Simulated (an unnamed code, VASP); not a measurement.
# Mg3InP in two plane-wave programs

Wanted: the spread between two codes on one cell, functional and k mesh. The cell is taken from a series of runs on this material, whose earlier steps may have relaxed, scaled, displaced or heated it; both programs get it as it stands.

Calculated with the unnamed code; plane waves, with VASP 6.6.1 beside it; PBE.

The structure was built from a prototype and need not be the compound's stable phase.

### Step 1. Starting point

Symmetry: Pm-3m, No. 221, cubic system. Conventional cell: a = 4.299 Å, b = 4.299 Å, c = 4.299 Å, α = 90.00°, β = 90.00°, γ = 90.00°. In has 12 Mg at 3.04 Å nearest. P has 6 Mg at 2.15 Å nearest. Nearest to Mg lie 2 P at 2.15 Å and 8 Mg at 3.04 Å and 4 In at 3.04 Å. As first built, before any earlier steps moved the atoms or strained the cell (in the runner's words): all Co replaced by Mg and N replaced by P in the Pm-3m structure of InCo3N. Farther neighbours are not listed.

As a file:

```xyz
5
Lattice="4.2992 0.0000 0.0000 0.0000 4.2992 0.0000 0.0000 0.0000 4.2992" Properties=species:S:1:pos:R:3 pbc="T T T"
In    0.0000    0.0000    0.0000
P     2.1496    2.1496    2.1496
Mg    0.0000    2.1496    2.1496
Mg    2.1496    0.0000    2.1496
Mg    2.1496    2.1496    0.0000
```

### Step 2. VASP: relaxation of cell and atoms, PBE

The relaxed volume is the usual yardstick between codes: in a stiff, nearly cubic crystal its relative difference is about their pressure difference at one cell divided by the bulk modulus.

Lines of VASP's logs that name or quote its potential files are left out.

INCAR

```
PREC = Accurate
ENCUT = 600
EDIFF = 1E-6
ISMEAR = -1
SIGMA = 0.05
LREAL = F
LASPH = T
NELM = 80
ALGO = Normal
ISIF = 3
LWAVE = F
LCHARG = F
GGA = PE
IBRION = 2
NSW = 70
EDIFFG = -0.02
```

POSCAR

```
Mg3InP
1.0
    4.2991753300      0.0000000000      0.0000000000
    0.0000000000      4.2991753300      0.0000000000
    0.0000000000      0.0000000000      4.2991753300
In P Mg
1 1 3
Direct
    0.0000000000      0.0000000000      0.0000000000
    0.5000000000      0.5000000000      0.5000000000
    0.0000000000      0.5000000000      0.5000000000
    0.5000000000      0.0000000000      0.5000000000
    0.5000000000      0.5000000000      0.0000000000
```

KPOINTS

```
Automatic mesh
0
Gamma
  5 5 5
```

Potentials, in the order of the species: In_d, P and Mg (PBE family, release 64).

The run is started by

```bash
> mpirun -np 1 vasp_std > vasp.out
```

Numbers of over 12 decimals in the logs are rounded to 6 here.

Log:

```text
[banner, memory and clock lines left out]
POSCAR found type information on POSCAR InP Mg
 POSCAR found :  3 types and       5 ions
 LDA part: xc-table for (Slater+PW92), standard interpolation
 POSCAR, INCAR and KPOINTS ok, starting setup
 FFT: planning ... GRIDC
 FFT: planning ... GRID_SOFT
 FFT: planning ... GRID
 WAVECAR not read
 entering main loop
N       E                     dE             d eps       ncg     rms          rms(c)
DAV:   1     0.147553003341E+03    0.14755E+03   -0.11503E+04   320   0.165E+03
DAV:   2    -0.781123884339E+00   -0.14833E+03   -0.14596E+03   352   0.329E+02
DAV:   3    -0.105705012421E+02   -0.97894E+01   -0.96553E+01   448   0.797E+01
DAV:   4    -0.107874466144E+02   -0.21695E+00   -0.21684E+00   392   0.138E+01
DAV:   5    -0.107946183693E+02   -0.71718E-02   -0.71709E-02   504   0.219E+00    0.753E+00
DAV:   6    -0.934822489612E+01    0.14464E+01   -0.34205E+00   408   0.174E+01    0.478E+00
DAV:   7    -0.926397995946E+01    0.84245E-01   -0.12477E+00   336   0.578E+00    0.302E+00
DAV:   8    -0.925046578738E+01    0.13514E-01   -0.14960E-01   376   0.249E+00    0.798E-01
DAV:   9    -0.924417739343E+01    0.62884E-02   -0.39712E-02   424   0.161E+00    0.383E-01
DAV:  10    -0.924395556296E+01    0.22183E-03   -0.26642E-03   440   0.410E-01    0.254E-01
DAV:  11    -0.924393010976E+01    0.25453E-04   -0.89640E-04   400   0.192E-01    0.995E-02
DAV:  12    -0.924391078175E+01    0.19328E-04   -0.19237E-04   408   0.119E-01    0.500E-02
DAV:  13    -0.924391154378E+01   -0.76203E-06   -0.14984E-05   384   0.237E-02    0.309E-02
DAV:  14    -0.924391072872E+01    0.81506E-06   -0.28222E-06   320   0.128E-02
   1 F= -.92439107E+01 E0= -.92282627E+01  d E =-.924391E+01
[...]
2 F= -.12775754E+02 E0= -.12756437E+02  d E =-.353184E+01
[...]
3 F= -.13021862E+02 E0= -.13006198E+02  d E =-.377795E+01
       N       E                     dE             d eps       ncg     rms          rms(c)
DAV:   1    -0.130804969320E+02   -0.58634E-01   -0.14572E+00   400   0.175E+01    0.135E+00
DAV:   2    -0.130319011056E+02    0.48596E-01   -0.12239E-01   400   0.491E+00    0.497E-01
DAV:   3    -0.130256486454E+02    0.62525E-02   -0.25783E-02   408   0.212E+00    0.219E-01
DAV:   4    -0.130254538562E+02    0.19479E-03   -0.40786E-04   328   0.162E-01    0.166E-01
DAV:   5    -0.130252068372E+02    0.24702E-03   -0.24214E-04   352   0.929E-02    0.706E-02
DAV:   6    -0.130251737295E+02    0.33108E-04   -0.34252E-05   384   0.420E-02    0.305E-02
DAV:   7    -0.130251675157E+02    0.62138E-05   -0.55934E-06   376   0.228E-02    0.574E-03
DAV:   8    -0.130251667180E+02    0.79761E-06   -0.69434E-07   160   0.489E-03
   4 F= -.13025167E+02 E0= -.13009155E+02  d E =-.378126E+01
[... lines that VASP prints between these steps are left out, but for these:]
 ZBRENT: interpolating
 reached required accuracy - stopping structural energy minimisation
```

Parts of OUTCAR (step 2):

```text
 ion  position               nearest neighbor table
   1  0.000  0.000  0.000-   3 3.04   4 3.04   5 3.04   3 3.04   4 3.04   3 3.04   5 3.04   3 3.04
                             4 3.04   5 3.04   4 3.04   5 3.04
   2  0.500  0.500  0.500-   3 2.15   4 2.15   5 2.15   5 2.15   4 2.15   3 2.15
   3  0.000  0.500  0.500-   2 2.15   2 2.15   4 3.04   5 3.04   1 3.04   5 3.04   1 3.04   4 3.04
                             1 3.04   1 3.04   4 3.04   5 3.04   5 3.04   4 3.04
   4  0.500  0.000  0.500-   2 2.15   2 2.15   3 3.04   5 3.04   1 3.04   5 3.04   1 3.04   3 3.04
                             5 3.04   5 3.04   1 3.04   3 3.04   1 3.04   3 3.04
   5  0.500  0.500  0.000-   2 2.15   2 2.15   3 3.04   4 3.04   1 3.04   3 3.04   4 3.04   1 3.04
                             4 3.04   4 3.04   1 3.04   3 3.04   3 3.04   1 3.04

----------------------------------------------------------------------------------------

  volume of cell :      79.4613

  direct lattice vectors                    reciprocal lattice vectors
     4.299175330  0.000000000  0.000000000     0.232602749  0.000000000  0.000000000
     0.000000000  4.299175330  0.000000000     0.000000000  0.232602749  0.000000000
     0.000000000  0.000000000  4.299175330     0.000000000  0.000000000  0.232602749

 Following reciprocal coordinates:
            Coordinates               Weight
  0.000000  0.000000  0.000000      1.000000
  0.200000  0.000000  0.000000      6.000000
  0.400000  0.000000  0.000000      6.000000
  0.200000  0.200000  0.000000     12.000000
  0.400000  0.200000  0.000000     24.000000
  0.400000  0.400000  0.000000     12.000000
  0.200000  0.200000  0.200000      8.000000
  0.400000  0.200000  0.200000     24.000000
  0.400000  0.400000  0.200000     24.000000
  0.400000  0.400000  0.400000      8.000000
[...]
-----------------------------------------------------------------------------------
    total drift:                                0.000000      0.000000      0.000000

  FREE ENERGIE OF THE ION-ELECTRON SYSTEM (eV)
  ---------------------------------------------------
  free  energy   TOTEN  =       -13.0218619433 eV

  energy  without entropy=      -12.9905331972  energy(sigma->0) =      -13.00619757

--------------------------------------- Ionic step        4  -------------------------------------------

 number of electron      23.9999993 magnetization

 Free energy of the ion-electron system (eV)
  ---------------------------------------------------
  PAW double counting   =      2471.85988686    -2299.37390196
  entropy T*S    EENTRO =        -0.03202305
  ext. energy  EPLUGINS =         0.00000000
  ---------------------------------------------------
  free energy    TOTEN  =       -13.02516672 eV

  energy without entropy =      -12.99314367  energy(sigma->0) =      -13.00915519

 E-fermi :   4.0600

 val. band max:        4.0091754738   @ k =   0.4000   0.4000   0.2000
 cond. band min:       4.0603340422   @ k =   0.4000   0.4000   0.0000
 fundamental gap:      0.0511585684
 Fermi energy:         4.0599749228

 k-point     1 :       0.0000    0.0000    0.0000
  band No.  band energies     occupation
      1     -10.2086      2.00000
      2     -10.2086      2.00000
      3     -10.2086      2.00000
      4     -10.2062      2.00000
      5     -10.2062      2.00000
      6      -7.3486      2.00000
      7      -1.6482      2.00000
      8       0.2293      2.00000
      9       0.2293      2.00000
     10       0.2293      2.00000
     11       3.9931      1.58412
     12       3.9931      1.58412
     13       5.3674      0.00000
     14       5.3674      0.00000
     15       5.3674      0.00000
     16       6.2935      0.00000

 k-point     2 :       0.2000    0.0000    0.0000
  band No.  band energies     occupation
      1     -10.2098      2.00000
      2     -10.2098      2.00000
      3     -10.2085      2.00000
      4     -10.2060      2.00000
      5     -10.2027      2.00000
      6      -7.2783      2.00000
      7      -1.9181      2.00000
      8       0.2904      2.00000
      9       0.3228      2.00000
     10       0.3228      2.00000
     11       3.4718      1.99998
     12       4.2109      0.09312
     13       4.9324      0.00000
     14       4.9324      0.00000
     15       5.3745      0.00000
     16       7.7394      0.00000

 k-point     3 :       0.4000    0.0000    0.0000
  band No.  band energies     occupation
      1     -10.2118      2.00000
      2     -10.2118      2.00000
      3     -10.2083      2.00000
      4     -10.2056      2.00000
      5     -10.1970      2.00000
      6      -7.1547      2.00000
      7      -2.3709      2.00000
      8       0.4959      2.00000
      9       0.4959      2.00000
     10       0.8274      2.00000
     11       2.0200      2.00000
     12       4.2909      0.01955
     13       4.2909      0.01955
     14       4.7961      0.00000
     15       6.3386      0.00000
     16       7.2799      0.00000

------------------------ aborting loop because EDIFF is reached ----------------------------------------

  FORCE on cell =-STRESS in cart. coord.  units (eV):
  Direction    XX          YY          ZZ          XY          YZ          ZX
  --------------------------------------------------------------------------------------
  augment   147.69738   147.69738   147.69738     0.00000    -0.00000    -0.00000
  -------------------------------------------------------------------------------------
  Total       -0.0974415     -0.0974415     -0.0974415     -0.0000000     -0.0000000      0.0000000
  in kB       -1.2904232     -1.2904232     -1.2904232     -0.0000000     -0.0000000      0.0000000
  external PRESSURE =      -1.2904232 kB  Pullay stress =       0.0000000 kB

 VOLUME and BASIS-vectors are now :
 -----------------------------------------------------------------------------
  energy-cutoff  :      600.00
  volume of cell :      120.98
      direct lattice vectors                 reciprocal lattice vectors
     4.945847965 -0.000000000 -0.000000000     0.202189798  0.000000000 -0.000000000
    -0.000000000  4.945847965  0.000000000     0.000000000  0.202189798 -0.000000000
     0.000000000  0.000000000  4.945847965     0.000000000 -0.000000000  0.202189798

 POSITION                                       TOTAL-FORCE (eV/Angst)
 -----------------------------------------------------------------------------------
      0.00000      0.00000      0.00000         0.000000      0.000000      0.000000
      2.47292      2.47292      2.47292        -0.000000     -0.000000      0.000000
     -0.00000      2.47292      2.47292         0.000000     -0.000000      0.000000
      2.47292     -0.00000      2.47292         0.000000     -0.000000      0.000000
      2.47292      2.47292      0.00000         0.000000     -0.000000      0.000000
 -----------------------------------------------------------------------------------
    total drift:                                0.000000      0.000000      0.000000

  FREE ENERGIE OF THE ION-ELECTRON SYSTEM (eV)
  ---------------------------------------------------
  free  energy   TOTEN  =       -13.0251667180 eV

  energy  without entropy=      -12.9931436669  energy(sigma->0) =      -13.00915519

 reached required accuracy - stopping structural energy minimisation

[... 7 further parts left out ...]
```

### Step 3. The unnamed code: relaxation of cell and atoms, PBE

The unnamed code runs on its default PAW (the set named soft_2) files.

The same cell, functional, mesh and smearing now go to the unnamed code, which takes its cutoff from its data sets.

input.yaml

```yaml
crystal:
  lattice:
    - [4.29917533, 0.0, 0.0]
    - [0.0, 4.29917533, 0.0]
    - [0.0, 0.0, 4.29917533]
  atoms:
    - { symbol: In, position: [0.0, 0.0, 0.0] }
    - { symbol: P, position: [0.5, 0.5, 0.5] }
    - { symbol: Mg, position: [0.0, 0.5, 0.5] }
    - { symbol: Mg, position: [0.5, 0.0, 0.5] }
    - { symbol: Mg, position: [0.5, 0.5, 0.0] }
kpoints:
  mp_grid: { grid: [5, 5, 5] }
scf:
  occupations: { method: fermi_dirac, width: 0.05 }
hamiltonian:
  xc: pbe
  pseudopotentials: { kind: paw }
output:
  forces: true
  stress: true
relax:
  f_tol: 0.02
  max_steps: 50
  cell: {}
```

The run is started by

```bash
> dft run input.yaml --threads 2 --pin off --max-ram 5120MiB --backend cpu --events-out ev --progress --plain --runs-dir out
```

Log:

```text
Engine: dft, aarch64-unknown-linux-gnu
Pseudopotentials: kind: paw
Pseudopotential: In, paw, valence charge 13, recommended cutoff 420 eV (normal), In.paw
Pseudopotential: P, paw, valence charge 5, recommended cutoff 420 eV (normal), P.paw
Pseudopotential: Mg, paw, valence charge 10, recommended cutoff 420 eV (normal), Mg.paw
Functional definition: PBE
  parameter kappa = 0.804
  parameter beta = 0.066725
  exchange = pbe_x(kappa = kappa, mu = beta*pi^2/3)
  correlation = pbe_c(beta = beta)
Crystal: 5 atoms, lattice volume = 79.461 Å³
Basis set: ecut = 420 eV, 1551 PW (Γ), exchange–correlation on 60×60×60 points (8 copies of the dense FFT grid, shifted against one another)
Bands: 29, of which v1, the nominal top of the filled ones, is band 24 counted from 1 (23 counted from 0)
Symmetry: 48 space group operations
Space group: Pm-3m (ITA 221), of the structure as read, at distance tolerance 4.3e-5 Å
k-points: 10 of 125
Non-local potential: In, projectors of the file, l = 0: 2, l = 1: 2, l = 2: 2, l = 3: 2
Non-local potential: P, projectors of the file, l = 0: 2, l = 1: 2, l = 2: 2
Non-local potential: Mg, projectors of the file, l = 0: 3, l = 1: 2, l = 2: 1
PAW form: soft (Blöchl's): semilocal exchange-correlation on the pseudo side does not see the compensation charge
PAW one-centre angular grid: In, 590 points (default); XC on 64 Gauss nodes
PAW one-centre angular grid: P, 110 points (default); XC on 64 Gauss nodes
PAW one-centre angular grid: Mg, 110 points (default); XC on 64 Gauss nodes
Initial density: superposition of atomic densities (neutral atoms: chi_scale 0, normalization atom), corrected by the library's trained network
Initial wavefunctions: pseudopotential atomic-orbital guess
Functional: x = pbe(κ = 0.804, μ = 0.219515), c = pbe(β = 0.066725)
SCF iter   1: F=—  HF=-12121.734019 eV  |F-HF|=—  |Δ(HF+E_count)|=         —  Δρ=2.32e-3  dr2=1.05e-2  ethr=1.77e-3  ⟨swp⟩=7.8  Hψ=1469  notcnv=0
preconditioner: auto → Kerker (q_TF=auto, 2.508 Å⁻¹)  [metal: Δε(μ)=0.114 eV  Ē_g=12.102 eV  σ=0.050 eV  W_gap=0.44  n_scr=18 (ndim 8)  ℏωp=20.4 eV  f_vac=0.000  D(μ)=3.96/eV (n_scr^D=32)]
SCF iter   2: F=—  HF=-12121.731625 eV  |F-HF|=—  |Δ(HF+E_count)|=   2.39e-3  Δρ=1.34e-3  dr2=3.82e-3  ethr=2.19e-5  ⟨swp⟩=2.1  Hψ=447  notcnv=0
SCF iter   3: F=—  HF=-12121.730757 eV  |F-HF|=—  |Δ(HF+E_count)|=   8.69e-4  Δρ=4.95e-4  dr2=3.46e-4  ethr=7.96e-6  ⟨swp⟩=2.0  Hψ=330  notcnv=0  defer=1
SCF iter   4: F=—  HF=-12121.730653 eV  |F-HF|=—  |Δ(HF+E_count)|=   1.04e-4  Δρ=1.81e-4  dr2=3.52e-5  ethr=7.21e-7  ⟨swp⟩=2.4  Hψ=415  notcnv=0
SCF iter   5: F=—  HF=-12121.730771 eV  |F-HF|=—  |Δ(HF+E_count)|=   1.19e-4  Δρ=4.09e-5  dr2=1.27e-6  ethr=7.34e-8  ⟨swp⟩=2.0  Hψ=356  notcnv=0
SCF iter   6: F=-12121.730771 eV  HF=-12121.730771 eV  |F-HF|=2.73e-8  |Δ(HF+E_count)|=   1.20e-7  Δρ=1.12e-5  dr2=5.80e-8  ethr=2.08e-10  ⟨swp⟩=3.4  Hψ=1228  notcnv=0
SCF 1 converged in 6 iterations: F = -12121.730771 eV  dr2 = 5.80e-8
  greatest PAW one-centre occupation: 1.000 electrons in one spin orbital (limit 2), on the Mg atom at site 2 (counted from 0), in its partial waves of l = 0
relax step   1: F+E_penalty+E_count = -12121.73077098 eV  Δ(F+E_penalty+E_count) = +0.000e0 eV  max|allowed force component| = 2.027e-28 eV/Å  Δτ_max = 0.0000 Å  P = +41.749 GPa  Ω = 79.461 Å³  (6 SCF iters, dr2 threshold 1.00e-7 eV, accepted)
[...]
relax step   7: F+E_penalty+E_count = -12125.51434931 eV  Δ(F+E_penalty+E_count) = -5.080e-2 eV  max|allowed force component| = 1.080e-28 eV/Å  Δτ_max = 0.0000 Å  P = +0.777 GPa  Ω = 118.747 Å³  stress off target by 7.77e-1 GPa  SCF on the basis re-selected at this cell (its energy is not comparable with the rows above)  (7 SCF iters)
[...]
relax step   8: F+E_penalty+E_count = -12125.51914711 eV  Δ(F+E_penalty+E_count) = -4.798e-3 eV  max|allowed force component| = 1.402e-29 eV/Å  Δτ_max = 0.0000 Å  P = +0.129 GPa  Ω = 120.518 Å³  energy of the carried Pulay correction = -1.635e-4 eV  (5 SCF iters, dr2 threshold 5.00e-7 eV, accepted)
[...]
relax step   9: F+E_penalty+E_count = -12125.51925992 eV  Δ(F+E_penalty+E_count) = -1.128e-4 eV  max|allowed force component| = 8.085e-29 eV/Å  Δτ_max = 0.0000 Å  P = +0.007 GPa  Ω = 120.868 Å³  energy of the carried Pulay correction = -1.980e-4 eV  (4 SCF iters, dr2 threshold 4.15e-8 eV, accepted)
[...]
relax step  10: F+E_penalty+E_count = -12125.51945839 eV  Δ(F+E_penalty+E_count) = -1.985e-4 eV  max|allowed force component| = 5.442e-29 eV/Å  Δτ_max = 0.0000 Å  P = +0.005 GPa  Ω = 120.868 Å³  stress off target by 5.03e-3 GPa  SCF on the basis re-selected at this cell (its energy is not comparable with the rows above)  (6 SCF iters)
basis re-selected at this cell: Δ(F+E_penalty+E_count) = -1.985e-4 eV, ΔP = -0.002 GPa vs the last step (what re-selecting the basis moved, of the pressure what is left beyond the Pulay correction that the steps carried, after the strain that the cell walked since its last selection, with what the two solves' SCF thresholds leave and, on support functions, any second-order correction that the steps lacked; it is no m [...]
SCF converged after 6 iterations
Free energy (F): -12125.519458 eV
Harris-Foulkes:  -12125.519458 eV  (|F-HF|=3.64e-12)
Internal energy: -12125.487556 eV  (E = F + TS)
E sigma→0 (E₀):  -12125.503507 eV
Entropy (-TS):   -0.031902 eV (-6.380 meV/atom)
Fermi energy:    6.543098 eV
--- Per-component energies (eV) ---
  E_band       = -1132.226069
  E_kinetic    = 538.068661
  E_local      = -6270.815342  (includes V_loc(G=0)·N_el)
  E_nonlocal   = 686.696029
  E_hartree    = 2289.100821
  E_xc         = -363.171565
  E_vxc        = -271.277049  (∫ρ·V_xc dr)
  E_paw        = -5600.010054  (= ΣΔE_a)
  E_vpaw       = -393.100135  (= ΣTr[D̂ρ^β])
  E_aug_tail   = 0.000022  (compensation charges beyond the density's cutoff)
  E_ewald      = -3405.356128
  E_smearing   = -0.031902  (= −TS)
  E_closure    = 0.000000  (closes the sum)
  Σ components = -12125.519458   (vs F -12125.519458, Δ=0.00e0)
--- Forces (eV/Å), atoms counted from 1 ---
  atom   1  In     0.00000000     0.00000000    -0.00000000
  atom   2  P      0.00000000    -0.00000000     0.00000000
  atom   3  Mg    -0.00000000     0.00000000     0.00000000
  atom   4  Mg    -0.00000000    -0.00000000    -0.00000000
  atom   5  Mg    -0.00000000     0.00000000    -0.00000000
  max |Σ_I F_I| component: 1.49e-28 eV/Å
--- Stress (GPa, compression-positive) ---
        0.005034      -0.000000      -0.000000
       -0.000000       0.005034      -0.000000
       -0.000000      -0.000000       0.005034
  P = ⅓ Tr σ = 0.0050 GPa (0.050 kbar)
--- Relaxed structure (8 steps of the walk, 8 accepted, 2 SCFs on fresh bases) ---
  F+E_penalty+E_count = -12125.51945839 eV   max|allowed force component| = 5.442e-29 eV/Å   (the final SCF, on the basis selected at the relaxed cell)
  cell:  # Å, volume = 120.8676 Å³
    - [4.944283, 0, 0]
    - [0, 4.944283, 0]
    - [0, 0, 4.944283]
  atoms:
    - { symbol: In, position: [0, 0, 0] }
    - { symbol: P, position: [0.500000, 0.500000, 0.500000] }
    - { symbol: Mg, position: [0, 0.500000, 0.500000] }
    - { symbol: Mg, position: [0.500000, 0, 0.500000] }
    - { symbol: Mg, position: [0.500000, 0.500000, 0] }
```

Wall time 9.3 s (2 threads of Arm Neoverse V1, shared host).

### Step 4. Differences

Known differences besides the potentials themselves: the data sets hold 48 valence electrons in the unnamed code (on its default PAW (the set named soft_2) files) and 24 in VASP; the cutoff is 420 eV in the unnamed code and 600 eV in VASP; the unnamed code adds a Pulay correction to the stress that steers its cell, VASP none. Total energies have different zeros and are not compared.

The two programs side by side:

| quantity | unnamed code | VASP | difference |
| --- | --- | --- | --- |
| volume (Å³) | 120.87 | 120.98 | -0.09 % |
| edge a after relaxation, in the typed setting (Å) | 4.944 | 4.946 | -0.03 % |

### Step 5. What came out

```json
{"difference in volume (relaxation of cell and atoms, PBE)": "-0.095 %"}
```

In words: The difference in volume is -0.095 % (relaxation of cell and atoms, PBE), within the 1.2 % picked in this series as the mark of a large difference, as far as the stopping tolerances let one tell. The data sets hold unlike numbers of valence electrons (48 in the unnamed code and 24 in VASP), so part of the differences may come from the potentials. How closely two codes agree says nothing of how well the functional describes the real material.

[Lines on the potential files, build, host, timing and source positions are cut from VASP's logs without a mark.]

[Logs are printed without paths, hosts, clocks, repeated set-up lines and the standing remarks that a program may print on its own settings, such as how far it seeks lower states.]

[Hosts, paths, dates, database ids (printed as entryN), source tags and the programs' standing remarks are cut or masked in the printed files.]

[VASP runs that did not converge can be left out without a line of their own.]
